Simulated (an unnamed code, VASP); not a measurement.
**NaH in two plane-wave programs**

One calculation is typed for both programs; each brings its own data sets. How far apart do they land? The cell is taken from a series of runs on this material, whose earlier steps may have relaxed, scaled, displaced or heated it; both programs get it as it stands.

Calculated with the unnamed code; plane waves, with VASP 6.6.1 beside it; PBEsol.

## (1) Set-up

The structure is cubic, space group Fm-3m (No. 225). The conventional cell has a = 4.870 Å, b = 4.870 Å, c = 4.870 Å, α = 90.00°, β = 90.00°, γ = 90.00°. Na has 6 H at 2.43 Å nearest. H has 6 Na at 2.43 Å nearest. Farther neighbours are not listed.

Coordinates:

```xyz
2
Lattice="0.0000 2.4350 2.4350 2.4350 0.0000 2.4350 2.4350 2.4350 0.0000" Properties=species:S:1:pos:R:3 pbc="T T T"
Na    0.0000    0.0000    0.0000
H     2.4350    2.4350    2.4350
```

## (2) VASP: zone-centre phonons, PBEsol

Second derivatives magnify differences that forces hide, and they need a tight electronic threshold.

Lines of VASP's logs that name or quote its potential files are left out.

File INCAR:

```
SYSTEM = NaH
PREC = Accurate
ENCUT = 500
EDIFF = 1E-08
NELM = 120
ISMEAR = 0
SIGMA = 0.01
LREAL = .FALSE.
ALGO = Normal
GGA = PS
NBANDS = 10
LORBIT = 11
LWAVE = .FALSE.
LCHARG = .FALSE.
ISIF = 2
IBRION = 8
LEPSILON = .TRUE.
LASPH = .TRUE.
GGA_COMPAT = .FALSE.
EFERMI = MIDGAP
KPAR = 2
```

File POSCAR:

```
NaH
1.0
    0.0000000000      2.4349693244      2.4349693244
    2.4349693244      0.0000000000      2.4349693244
    2.4349693244      2.4349693244      0.0000000000
Na H
1 1
Direct
    0.0000000000      0.0000000000      0.0000000000
    0.5000000000      0.5000000000      0.5000000000
```

File KPOINTS:

```
Automatic mesh
0
Gamma
8 8 8
0 0 0
```

PAW data sets: Na_pv and H (PBE family, release 64).

Started as:

```
$ mpirun -np 2 vasp_std
```

Numbers of over 12 decimals in the logs are rounded to 6 here.

Output:

```text
[banner, memory and clock lines left out]
running    2 mpi-ranks, on    1 nodes
 distrk:  each k-point on    1 cores,    2 groups
 distr:  one band on    1 cores,    1 groups

 POSCAR found type information on POSCAR NaH
 POSCAR found :  2 types and       2 ions
|                                                                             |
|               ----> ADVICE to this user running VASP <----                  |
|                                                                             |
|     You enforced a specific xc type in the INCAR file but a different       |
|     [... a line on the potential file left out ...]
|     I HOPE YOU KNOW WHAT YOU ARE DOING!                                     |
|                                                                             |

 LDA part: xc-table for (Slater+PW92), standard interpolation
 POSCAR, INCAR and KPOINTS ok, starting setup
 FFT: planning ... GRIDC
 FFT: planning ... GRID_SOFT
 FFT: planning ... GRID
 WAVECAR not read
 entering main loop
       N       E                     dE             d eps       ncg     rms          rms(c)
DAV:   1     0.305653269582E+02    0.30565E+02   -0.45149E+03   582   0.785E+02
DAV:   2    -0.450960209168E+01   -0.35075E+02   -0.34737E+02   614   0.176E+02
DAV:   3    -0.544822801878E+01   -0.93863E+00   -0.93772E+00   682   0.301E+01
DAV:   4    -0.545463156031E+01   -0.64035E-02   -0.64028E-02   688   0.249E+00
DAV:   5    -0.545469008947E+01   -0.58529E-04   -0.58528E-04   644   0.243E-01    0.288E+00
DAV:   6    -0.515866189298E+01    0.29603E+00   -0.30932E-01   720   0.349E+00    0.133E+00
DAV:   7    -0.507896741575E+01    0.79694E-01   -0.27495E-01   642   0.242E+00    0.327E-01
DAV:   8    -0.508156829945E+01   -0.26009E-02   -0.68987E-03   646   0.105E+00    0.592E-02
DAV:   9    -0.508155327871E+01    0.15021E-04   -0.70180E-04   736   0.343E-01    0.175E-02
DAV:  10    -0.508154223998E+01    0.11039E-04   -0.37271E-05   654   0.449E-02    0.290E-03
DAV:  11    -0.508154293511E+01   -0.69513E-06   -0.13770E-06   658   0.725E-03    0.232E-03
DAV:  12    -0.508154271410E+01    0.22101E-06   -0.15375E-07   640   0.241E-03    0.179E-04
DAV:  13    -0.508154272280E+01   -0.87018E-08   -0.62251E-09   530   0.523E-04
   1 F= -.50815427E+01 E0= -.50815427E+01  d E =0.000000E+00
 Linear response reoptimize wavefunctions to high precision
DAV:   1    -0.508154274038E+01   -0.17575E-07   -0.24969E-10   394   0.108E-04
DAV:   2    -0.508154274030E+01    0.73896E-10   -0.14406E-11   322   0.364E-05
 Linear response G [H, r] |phi>, progress :
  Direction:   1
       N       E                     dE             d eps       ncg     rms
RMM:   1    -0.187283444741E+02   -0.18728E+02   -0.22951E+02   814   0.120E+02
RMM:   2    -0.214184393853E+02   -0.26901E+01   -0.49216E+00  1116   0.205E+01
RMM:   3    -0.214453463274E+02   -0.26907E-01   -0.12091E-01  1098   0.291E+00
RMM:   4    -0.214462585124E+02   -0.91218E-03   -0.80232E-03  1099   0.612E-01
RMM:   5    -0.214463031507E+02   -0.44638E-04   -0.80988E-04  1141   0.161E-01
RMM:   6    -0.214463055134E+02   -0.23627E-05   -0.12268E-04  1108   0.404E-02
RMM:   7    -0.214463053548E+02    0.15862E-06   -0.26912E-05  1097   0.123E-02
RMM:   8    -0.214463058614E+02   -0.50663E-06   -0.18343E-05  1021   0.508E-03
RMM:   9    -0.214463048023E+02    0.10591E-05   -0.35180E-06   913   0.235E-03
RMM:  10    -0.214463046482E+02    0.15406E-06   -0.96969E-07   665   0.142E-03
RMM:  11    -0.214463053533E+02   -0.70506E-06   -0.75121E-06   552   0.106E-03
RMM:  12    -0.214463047843E+02    0.56900E-06   -0.16532E-06   489   0.847E-04
RMM:  13    -0.214463051720E+02   -0.38776E-06   -0.12235E-05   430   0.708E-04
RMM:  14    -0.214463044274E+02    0.74465E-06   -0.38522E-06   384   0.640E-04
RMM:  15    -0.214463055807E+02   -0.11534E-05   -0.12921E-05   367   0.609E-04
RMM:  16    -0.214463046877E+02    0.89301E-06   -0.25819E-06   337   0.619E-04
RMM:  17    -0.214463057277E+02   -0.10399E-05   -0.12082E-05   314   0.583E-04
 Linear response G [H, r] |phi>, progress :
  Direction:   2
       N       E                     dE             d eps       ncg     rms
RMM:   1    -0.191892102934E+02   -0.19189E+02   -0.24055E+02   811   0.113E+02
RMM:   2    -0.212710688043E+02   -0.20819E+01   -0.46109E+00  1093   0.188E+01
RMM:   3    -0.212960077283E+02   -0.24939E-01   -0.13118E-01  1106   0.293E+00
RMM:   4    -0.212970200757E+02   -0.10123E-02   -0.85369E-03  1091   0.647E-01
RMM:   5    -0.212970761191E+02   -0.56043E-04   -0.85033E-04  1146   0.165E-01
RMM:   6    -0.212970784614E+02   -0.23424E-05   -0.11885E-04  1119   0.393E-02
RMM:   7    -0.212970781547E+02    0.30668E-06   -0.24060E-05  1110   0.116E-02
RMM:   8    -0.212970778619E+02    0.29280E-06   -0.79441E-06  1076   0.474E-03
RMM:   9    -0.212970775812E+02    0.28077E-06   -0.12204E-06   960   0.245E-03
[...]
RMM:   4    -0.245387325149E+02   -0.10827E-02   -0.56275E-03  1086   0.531E-01
RMM:   5    -0.245387749779E+02   -0.42463E-04   -0.47993E-04  1105   0.126E-01
RMM:   6    -0.245387732362E+02    0.17416E-05   -0.11697E-04  1037   0.342E-02
RMM:   7    -0.245387731350E+02    0.10127E-06   -0.18843E-05  1048   0.845E-03
RMM:   8    -0.245387731425E+02   -0.75787E-08   -0.96199E-06   959   0.323E-03
[...]
RMM:   6    -0.279566380565E+00   -0.81512E-09   -0.34612E-09   971   0.361E-04
 change of polarisation eV/A/(eV/A) component  3 :    -0.171     0.202     0.559
 dielectric tensor                  component  3 :    -1.073     1.266     4.504
 Linear response to external field, progress :
  Direction:   1
       N       E                     dE             d eps       ncg     rms          rms(c)
RMM:   1    -0.181553471786E+00   -0.18155E+00   -0.34465E-01  1470   0.312E+00
RMM:   2    -0.185178228177E+00   -0.36248E-02   -0.38514E-03  2199   0.426E-01    0.529E-01
RMM:   3    -0.184112974658E+00    0.10653E-02   -0.15210E-03  2130   0.196E-01    0.320E-01
RMM:   4    -0.202203933279E+00   -0.18091E-01   -0.37295E-03  2081   0.318E-01    0.321E-02
RMM:   5    -0.204242364491E+00   -0.20384E-02   -0.76620E-05  2183   0.574E-02    0.324E-03
RMM:   6    -0.204281905738E+00   -0.39541E-04   -0.18964E-06  2141   0.788E-03    0.112E-03
RMM:   7    -0.204245343041E+00    0.36563E-04   -0.78406E-08  2129   0.215E-03    0.314E-04
RMM:   8    -0.204270464508E+00   -0.25121E-04   -0.91140E-09  2299   0.706E-04    0.849E-05
RMM:   9    -0.204266584254E+00    0.38803E-05   -0.31882E-10  2100   0.152E-04    0.293E-05
RMM:  10    -0.204266166698E+00    0.41756E-06   -0.20939E-10  1390   0.480E-05    0.246E-06
 change of polarisation eV/A/(eV/A) component  1 :     0.357    -0.128    -0.079
 dielectric tensor                  component  1 :     3.239    -0.803    -0.495
 Linear response to external field, progress :
  Direction:   2
       N       E                     dE             d eps       ncg     rms          rms(c)
RMM:   1    -0.181553489206E+00   -0.18155E+00   -0.34465E-01  1471   0.312E+00
RMM:   2    -0.185178202437E+00   -0.36247E-02   -0.38618E-03  2209   0.426E-01    0.529E-01
RMM:   3    -0.184112829653E+00    0.10654E-02   -0.15214E-03  2139   0.196E-01    0.320E-01
RMM:   4    -0.202203406999E+00   -0.18091E-01   -0.37323E-03  2091   0.319E-01    0.321E-02
RMM:   5    -0.204244560813E+00   -0.20412E-02   -0.76762E-05  2195   0.573E-02    0.322E-03
RMM:   6    -0.204282002558E+00   -0.37442E-04   -0.18411E-06  2148   0.777E-03    0.111E-03
RMM:   7    -0.204245540717E+00    0.36462E-04   -0.77080E-08  2138   0.212E-03    0.310E-04
RMM:   8    -0.204269997286E+00   -0.24457E-04   -0.90639E-09  2299   0.698E-04    0.813E-05
RMM:   9    -0.204266389180E+00    0.36081E-05   -0.40995E-10  2101   0.152E-04    0.331E-05
RMM:  10    -0.204266144345E+00    0.24483E-06   -0.29058E-10  1434   0.502E-05    0.201E-06
 change of polarisation eV/A/(eV/A) component  2 :    -0.086     0.357     0.023
 dielectric tensor                  component  2 :    -0.537     3.239     0.147
 Linear response to external field, progress :
  Direction:   3
       N       E                     dE             d eps       ncg     rms          rms(c)
RMM:   1    -0.181553485898E+00   -0.18155E+00   -0.34465E-01  1468   0.312E+00
RMM:   2    -0.185178183884E+00   -0.36247E-02   -0.38635E-03  2209   0.426E-01    0.529E-01
RMM:   3    -0.184112807882E+00    0.10654E-02   -0.15217E-03  2132   0.196E-01    0.320E-01
RMM:   4    -0.202202442856E+00   -0.18090E-01   -0.37343E-03  2093   0.319E-01    0.321E-02
RMM:   5    -0.204245444881E+00   -0.20430E-02   -0.77079E-05  2193   0.573E-02    0.321E-03
RMM:   6    -0.204282087841E+00   -0.36643E-04   -0.18363E-06  2148   0.774E-03    0.111E-03
RMM:   7    -0.204245388512E+00    0.36699E-04   -0.77357E-08  2136   0.212E-03    0.308E-04
RMM:   8    -0.204269997026E+00   -0.24609E-04   -0.91016E-09  2308   0.700E-04    0.815E-05
RMM:   9    -0.204266308855E+00    0.36882E-05   -0.41654E-10  2107   0.152E-04    0.345E-05
RMM:  10    -0.204266132535E+00    0.17632E-06   -0.33596E-10  1445   0.511E-05    0.201E-06
 change of polarisation eV/A/(eV/A) component  3 :     0.004    -0.025     0.357
 dielectric tensor                  component  3 :     0.022    -0.158     3.239
 Linear response DOF=           2
 Linear response progress:
  Degree of freedom:   1/  2
       N       E                     dE             d eps       ncg     rms          rms(c)
RMM:   1    -0.157821021539E+00   -0.15782E+00   -0.35411E-01  1225   0.572E+00
RMM:   2    -0.161643879539E+00   -0.38229E-02   -0.17391E-02  1956   0.122E+00    0.948E-03
RMM:   3    -0.161788143150E+00   -0.14426E-03   -0.47371E-04  2279   0.195E-01    0.391E-03
RMM:   4    -0.161825384892E+00   -0.37242E-04   -0.19018E-05  2303   0.392E-02    0.236E-03
RMM:   5    -0.161854266211E+00   -0.28881E-04   -0.15478E-06  2231   0.109E-02    0.519E-04
RMM:   6    -0.161856391300E+00   -0.21251E-05   -0.20686E-07  2308   0.300E-03    0.128E-04
RMM:   7    -0.161856746758E+00   -0.35546E-06   -0.40073E-08  2347   0.114E-03    0.463E-05
RMM:   8    -0.161856932235E+00   -0.18548E-06   -0.94270E-09  2360   0.342E-04    0.213E-05
RMM:   9    -0.161856956443E+00   -0.24209E-07   -0.42685E-10  2465   0.162E-04    0.640E-06
RMM:  10    -0.161856959388E+00   -0.29448E-08    0.19174E-08  2561   0.736E-05    0.519E-06
 first order change of Fermi-energy   0.22151E-04
 force on displaced ion       1 direction 1 :  -0.830   0.000   0.000
 Born effective charge ion    1 direction 1 :   0.973   0.000   0.000
 Linear response progress:
  Degree of freedom:   2/  2
       N       E                     dE             d eps       ncg     rms          rms(c)
RMM:   1    -0.155434619465E-01   -0.15543E-01   -0.42743E-03  2184   0.401E-01
RMM:   2    -0.156279072782E-01   -0.84445E-04   -0.11497E-04  2116   0.473E-02    0.728E-02
RMM:   3    -0.160160972031E-01   -0.38819E-03   -0.19570E-05  2132   0.241E-02    0.426E-02
RMM:   4    -0.168386631998E-01   -0.82257E-03   -0.44178E-05  2118   0.337E-02    0.252E-03
RMM:   5    -0.168463493891E-01   -0.76862E-05   -0.76510E-07  1999   0.604E-03    0.585E-04
RMM:   6    -0.168420597395E-01    0.42896E-05   -0.32669E-08  2205   0.162E-03    0.142E-04
RMM:   7    -0.168412057361E-01    0.85400E-06   -0.17969E-09  2288   0.302E-04    0.205E-05
RMM:   8    -0.168413742710E-01   -0.16853E-06   -0.87951E-11  2249   0.656E-05    0.888E-06
RMM:   9    -0.168414037629E-01   -0.29492E-07   -0.94407E-12  2123   0.145E-05    0.769E-07
RMM:  10    -0.168414062441E-01   -0.24812E-08   -0.67590E-12  2275   0.519E-06    0.288E-07
 first order change of Fermi-energy  -0.10235E-02
 force on displaced ion       2 direction 1 :  -0.801   0.000   0.000
 Born effective charge ion    2 direction 1 :  -0.972   0.000   0.000
 Born effective charges drift removed
 Linear response finished
```

Hardware: 2 MPI ranks of Intel Xeon Platinum 8375C at 2.90GHz (Ice Lake), shared host.

From OUTCAR (step 2):

```text
ion  position               nearest neighbor table
   1  0.000  0.000  0.000-
   2  0.500  0.500  0.500-

  LATTYP: Found a face centered cubic cell.
 ALAT       =     4.8699386488

 Subroutine GETGRP returns: Found 48 space group operations
 (whereof 48 operations were pure point group operations)

The static configuration has the point symmetry O_h .

 Found     29 irreducible k-points:

   k-points           NKPTS =     29   k-points in BZ     NKDIM =     29   number of bands    NBANDS=     10

   dimension x,y,z NGX =    28 NGY =   28 NGZ =   28
   dimension x,y,z NGXF=    56 NGYF=   56 NGZF=   56

   ENCUT  =  500.0 eV  36.75 Ry    6.06 a.u.   6.28  6.28  6.28*2*pi/ulx,y,z

   NELECT =       8.0000    total number of electrons

 k-points in reciprocal lattice and weights: Automatic mesh
   0.00000000  0.00000000  0.00000000       0.002
   0.12500000  0.00000000  0.00000000       0.016
   0.25000000  0.00000000  0.00000000       0.016
   0.37500000  0.00000000  0.00000000       0.016
   0.50000000  0.00000000  0.00000000       0.008
   0.12500000  0.12500000  0.00000000       0.012
   0.25000000  0.12500000  0.00000000       0.047
   0.37500000  0.12500000  0.00000000       0.047
   0.50000000  0.12500000  0.00000000       0.047
[...]
-0.37500000  0.50000000  0.12500000       0.023
  -0.25000000  0.50000000  0.25000000       0.012

 average (electrostatic) potential at core
       1 -48.9101       2 -33.8107

  Total       -0.2006151     -0.2006151     -0.2006151      0.0000000     -0.0000000      0.0000000
  in kB      -11.1317568    -11.1317568    -11.1317568      0.0000000     -0.0000000      0.0000000
  external PRESSURE =     -11.1317568 kB  Pullay stress =       0.0000000 kB

  energy-cutoff  :      500.00
  volume of cell :       28.87
      direct lattice vectors                 reciprocal lattice vectors
     0.000000000  2.434969324  2.434969324    -0.205341396  0.205341396  0.205341396
     2.434969324  0.000000000  2.434969324     0.205341396 -0.205341396  0.205341396
     2.434969324  2.434969324  0.000000000     0.205341396  0.205341396 -0.205341396

 POSITION                                       TOTAL-FORCE (eV/Angst)
 -----------------------------------------------------------------------------------
      0.00000      0.00000      0.00000        -0.000000      0.000000     -0.000000
      2.43497      2.43497      2.43497         0.000000     -0.000000      0.000000
 -----------------------------------------------------------------------------------
    total drift:                               -0.000000     -0.000000     -0.000000

 MACROSCOPIC STATIC DIELECTRIC TENSOR (including local field effects in DFT)
 ------------------------------------------------------
           3.238620     0.000000    -0.000000
           0.000000     3.238620    -0.000000
          -0.000000    -0.000000     3.238620
 ------------------------------------------------------

 PIEZOELECTRIC TENSOR (including local field effects)  for field in x, y, z        (C/m^2)
          XX          YY          ZZ          XY          YZ          ZX
  --------------------------------------------------------------------------------
  x     0.00000     0.00000     0.00000     0.00000     0.00000     0.00000
  y     0.00000     0.00000     0.00000     0.00000     0.00000     0.00000
  z     0.00000     0.00000     0.00000     0.00000     0.00000     0.00000

 BORN EFFECTIVE CHARGES (including local field effects) (in |e|, cummulative output)
 ---------------------------------------------------------------------------------
 ion    1
    1     0.97240    -0.00000    -0.00000
    2     0.00000     0.97240    -0.00000
    3     0.00000    -0.00000     0.97240
 ion    2
    1    -0.97240     0.00000     0.00000
    2    -0.00000    -0.97240     0.00000
    3    -0.00000     0.00000    -0.97240

 Eigenvectors and eigenvalues of the dynamical matrix
 ----------------------------------------------------

   1 f  =   14.303467 THz    89.871334 2PiTHz  477.112302 cm-1    59.154360 meV
             X         Y         Z           dx          dy          dz
      0.000000  0.000000  0.000000     0.207743   -0.000000    0.000000
      2.434969  2.434969  2.434969    -0.978183    0.000000    0.000000

   2 f  =   14.303467 THz    89.871334 2PiTHz  477.112302 cm-1    59.154360 meV
             X         Y         Z           dx          dy          dz
      0.000000  0.000000  0.000000     0.000000   -0.207743   -0.000000
      2.434969  2.434969  2.434969     0.000000    0.978183   -0.000000

   3 f  =   14.303467 THz    89.871334 2PiTHz  477.112302 cm-1    59.154360 meV
             X         Y         Z           dx          dy          dz
      0.000000  0.000000  0.000000     0.000000    0.000000   -0.207743
      2.434969  2.434969  2.434969     0.000000    0.000000    0.978183

   4 f/i=    0.052272 THz     0.328435 2PiTHz    1.743607 cm-1     0.216180 meV
             X         Y         Z           dx          dy          dz
      0.000000  0.000000  0.000000     0.958744    0.181460   -0.068740
      2.434969  2.434969  2.434969     0.203614    0.038538   -0.014599

   5 f/i=    0.052272 THz     0.328435 2PiTHz    1.743607 cm-1     0.216180 meV
             X         Y         Z           dx          dy          dz
      0.000000  0.000000  0.000000     0.182900   -0.960821    0.014607
      2.434969  2.434969  2.434969     0.038844   -0.204055    0.003102

   6 f/i=    0.052272 THz     0.328435 2PiTHz    1.743607 cm-1     0.216180 meV
             X         Y         Z           dx          dy          dz
      0.000000  0.000000  0.000000     0.064810    0.027170    0.975656
      2.434969  2.434969  2.434969     0.013764    0.005770    0.207206

 MACROSCOPIC STATIC DIELECTRIC TENSOR IONIC CONTRIBUTION
 ------------------------------------------------------
           7.263951    -0.000000     0.000000
          -0.000000     7.263951    -0.000000
           0.000000    -0.000000     7.263951
 ------------------------------------------------------

 ELASTIC MODULI CONTR FROM IONIC RELAXATION (kBar)
 Direction    XX          YY          ZZ          XY          YZ          ZX
 --------------------------------------------------------------------------------
 XX           0.0000      0.0000      0.0000      0.0000      0.0000      0.0000
 YY           0.0000      0.0000      0.0000      0.0000      0.0000      0.0000
 ZZ           0.0000      0.0000      0.0000      0.0000      0.0000      0.0000
 XY           0.0000      0.0000      0.0000      0.0000      0.0000      0.0000
 YZ           0.0000      0.0000      0.0000      0.0000      0.0000      0.0000
 ZX           0.0000      0.0000      0.0000      0.0000      0.0000      0.0000
 --------------------------------------------------------------------------------

 PIEZOELECTRIC TENSOR IONIC CONTR  for field in x, y, z        (C/m^2)
          XX          YY          ZZ          XY          YZ          ZX
  --------------------------------------------------------------------------------
  x     0.00000     0.00000     0.00000     0.00000     0.00000     0.00000
  y     0.00000     0.00000     0.00000     0.00000     0.00000     0.00000
  z     0.00000     0.00000     0.00000     0.00000     0.00000     0.00000
```

(Continued in part 2 of 2.)

[Lines on the potential files, build, host, timing and source positions are cut from VASP's logs without a mark.]

[Logs are printed without paths, hosts, clocks, repeated set-up lines and the standing remarks that a program may print on its own settings, such as how far it seeks lower states.]

[Hosts, paths, dates, database ids (printed as entryN), source tags and the programs' standing remarks are cut or masked in the printed files.]

[VASP runs that did not converge can be left out without a line of their own.]
